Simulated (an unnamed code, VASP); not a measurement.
# Cross-check of Cu4SeS between VASP and the unnamed code, part 2 of 2

Aim: how closely do two programs agree when they are given the same cell, functional and k mesh? The cell is invented: As first built, before any earlier steps moved the atoms (in the runner's words): it takes the Cu2Se structure with some of its atoms replaced by other elements, volume scaled by an estimate. It may not be a known or stable phase. The cell is taken from a series of VASP runs on this material, whose earlier steps may have relaxed, scaled or displaced it; both programs get it as it stands. Other levels of theory on this material are compared in a session of their own.

VASP 6.6.1 and the unnamed code.

So far: The starting structure; the unnamed code: band structure, PBE with D4; VASP: band structure, PBE with D4.

### Step 3. VASP: band structure, PBE with D4 (continued)

Level of this step: PBE with D4, no spin polarisation; plane waves and PAW (Se, Cu, S); invented cell (VASP).

Numbers of over 12 decimals in the logs are rounded to 6 here.

Parts of OUTCAR (step 3):

```text
ion  position               nearest neighbor table
   1  0.498  0.502  0.500-   2 2.36   4 2.36   5 2.45   3 2.45   4 2.48   2 2.48
   2  0.996  0.754  0.669-   6 2.31   1 2.36   1 2.48   5 2.57   5 2.70   5 2.76
   3  0.448  0.229  0.134-   6 2.23   6 2.31   1 2.45   4 2.57   5 2.64   5 2.64   4 2.70   4 2.76

  LATTYP: Found a base centered monoclinic cell.
 ALAT       =     7.2983364491
 B/A-ratio  =     0.5301766111
 C/A-ratio  =     1.0129997060
 COS(beta)  =    -0.4588094301

 Subroutine GETGRP returns: Found  2 space group operations
 (whereof  2 operations were pure point group operations)

The static configuration has the point symmetry C_2 .

 Found     60 irreducible k-points:

   k-points           NKPTS =     60   k-points in BZ     NKDIM =     60   number of bands    NBANDS=     44

   dimension x,y,z NGX =    28 NGY =   28 NGZ =   48
   dimension x,y,z NGXF=    56 NGYF=   56 NGZF=   96

   ENCUT  =  400.0 eV  29.40 Ry    5.42 a.u.   6.74  6.74 12.06*2*pi/ulx,y,z

   NELECT =      56.0000    total number of electrons

 k-points in reciprocal lattice and weights: Automatic mesh
   0.00000000  0.00000000  0.00000000       0.005
   0.14285714 -0.00000000 -0.00000000       0.020
   0.28571429  0.00000000 -0.00000000       0.020
   0.42857143  0.00000000 -0.00000000       0.020
   0.14285714  0.14285714 -0.00000000       0.010
   0.28571429  0.14285714 -0.00000000       0.020
   0.42857143  0.14285714 -0.00000000       0.020
  -0.42857143  0.14285714  0.00000000       0.020
  -0.28571429  0.14285714  0.00000000       0.020
[...]
0.42857143  0.42857143  0.50000000       0.010
  -0.42857143  0.42857143  0.50000000       0.010

 average (electrostatic) potential at core
       1 -52.7637       2 -64.8102       3 -65.0666       4 -64.8102       5 -65.0666
       6 -86.4994

 E-fermi :   6.7517

 k-point     1 :       0.0000    0.0000    0.0000
  band No.  band energies     occupation
    ...
     24       4.9913      2.00000
     25       5.1262      2.00000
     26       5.7533      2.00000
     27       5.9322      2.00000
     28       6.2743      2.00000
     29       6.9006      0.00003
     30       7.6014      0.00000
     31      10.2088      0.00000
     32      11.2164      0.00000
     33      11.4626      0.00000
    ...

 k-point     2 :       0.1429   -0.0000   -0.0000
  band No.  band energies     occupation
    ...
     24       4.7842      2.00000
     25       4.8446      2.00000
     26       5.4209      2.00000
     27       5.7995      2.00000
     28       6.2870      2.00000
     29       7.2663      0.00000
     30       8.3222      0.00000
     31       9.8785      0.00000
     32      10.4221      0.00000
     33      10.9358      0.00000
    ...

 k-point     3 :       0.2857    0.0000   -0.0000
  band No.  band energies     occupation
    ...
     24       4.4125      2.00000
     25       4.5781      2.00000
     26       5.1742      2.00000
     27       5.4373      2.00000
     28       5.8730      2.00000
     29       7.9830      0.00000
     30       8.4399      0.00000
     31       9.1765      0.00000
     32      10.5142      0.00000
     33      11.0937      0.00000
    ...

  DFT-D4 for vdW energy calculation

  Edisp (eV):   -2.74694

  Total      -0.09178    -0.06228    -0.03420     0.00000     0.00000    -0.00976
  in kB      -1.58531    -1.07580    -0.59079     0.00000     0.00000    -0.16856
  external pressure =       -1.08 kB  Pullay stress =        0.00 kB

  energy-cutoff  :      400.00
  volume of cell :       92.76
      direct lattice vectors                 reciprocal lattice vectors
     3.649135771 -1.934703643  0.015390199     0.136717917 -0.258437514  0.071328477
     3.649135771  1.934703643  0.015390199     0.136717917  0.258437514  0.071328477
    -3.419750515  0.000000000  6.554761637    -0.000642011  0.000000000  0.152225899

 POSITION                                       TOTAL-FORCE (eV/Angst)
 -----------------------------------------------------------------------------------
      1.93926      0.00812      3.29277         0.000000     -0.005540      0.000000
      4.09639     -0.46894      4.41299        -0.001182      0.000316      0.001849
      2.01244     -0.42399      0.88651         0.002524     -0.000782     -0.005735
     -0.21787     -0.46894      2.17255         0.001182      0.000316     -0.001849
      1.86608     -0.42399      5.69904        -0.002524     -0.000782      0.005735
      3.64914     -1.66312      0.01539         0.000000      0.006473     -0.000000
 -----------------------------------------------------------------------------------
    total drift:                               -0.000001      0.000597     -0.000000

  FREE ENERGIE OF THE ION-ELECTRON SYSTEM (eV)
  ---------------------------------------------------
  free  energy   TOTEN  =       -25.4973897486 eV

  energy  without entropy=      -25.4973897076  energy(sigma->0) =      -25.49738973

 total charge
# of ion       s       p       d       tot
------------------------------------------
    1        1.437   2.376   0.085   3.897
    2        0.377   0.319   9.273   9.969
    3        0.389   0.358   9.264  10.011
    4        0.377   0.319   9.273   9.969
    5        0.389   0.358   9.264  10.011
    6        1.307   2.385   0.000   3.692
--------------------------------------------------
tot          4.275   6.116  37.158  47.548

[... 3 further parts left out ...]
```

Spin-orbit coupling is off here; it would split degenerate levels.

### Step 4. Differences

Known differences besides the potentials themselves: the data sets hold 98 valence electrons in the unnamed code (default PAW (the set named soft_2) files) and 56 in VASP; the cutoff is 420 eV in the unnamed code and 400 eV in VASP. Total energies have different zeros and are not compared.

Compared:

```tsv
quantity	unnamed code	VASP	difference
pressure (GPa)	0.09	-0.11	+0.20
pressure without the unnamed code's Pulay correction (GPa)	0.01	-0.11	+0.12
```

At this near-relaxed geometry the largest component of a force difference is 21 meV/Å. Levels from 3 eV below to 2 eV above the Fermi level differ by 10 meV r.m.s. and 32 meV at most; each VASP level is matched to the nearest of the unnamed code, which flatters the figure a little. The unnamed code's pressure holds a Pulay correction of 0.08 GPa; VASP's holds none.

### Step 5. What came out

```
r.m.s. difference of levels near the Fermi level (band structure, PBE with D4) : 10.0 meV
r.m.s. force difference (band structure, PBE with D4)                          : 7.0 meV/Å
```

**Reading.** The r.m.s. force difference is 7.0 meV/Å (band structure, PBE with D4), within the 12 meV/Å picked in this series as the mark of a large difference. 4 further runs of this series are not shown here. How closely two codes agree says nothing of how well the functional describes the real material.

Measured cost of the runs behind these results (SCF and bands, PBE+D4, Cu4SeS, 6 atoms, k-mesh 7×7×4), on shared hosts:

| program | cutoff | hardware | wall time |
| --- | --- | --- | --- |
| VASP | 400 eV | 2 MPI ranks of Intel Xeon Platinum 8488C (Sapphire Rapids) | not given |
| unnamed code | 420 eV | 4 threads of AMD EPYC 7B13 (Zen 3) | 9.6 s |

[Lines on the potential files, build, host, timing and source positions are cut from VASP's logs without a mark.]

[Logs are printed without paths, hosts, clocks, repeated set-up lines and the standing remarks that a program may print on its own settings, such as how far it seeks lower states.]

[Hosts, paths, dates, database ids (printed as entryN), source tags and the programs' standing remarks are cut or masked in the printed files.]
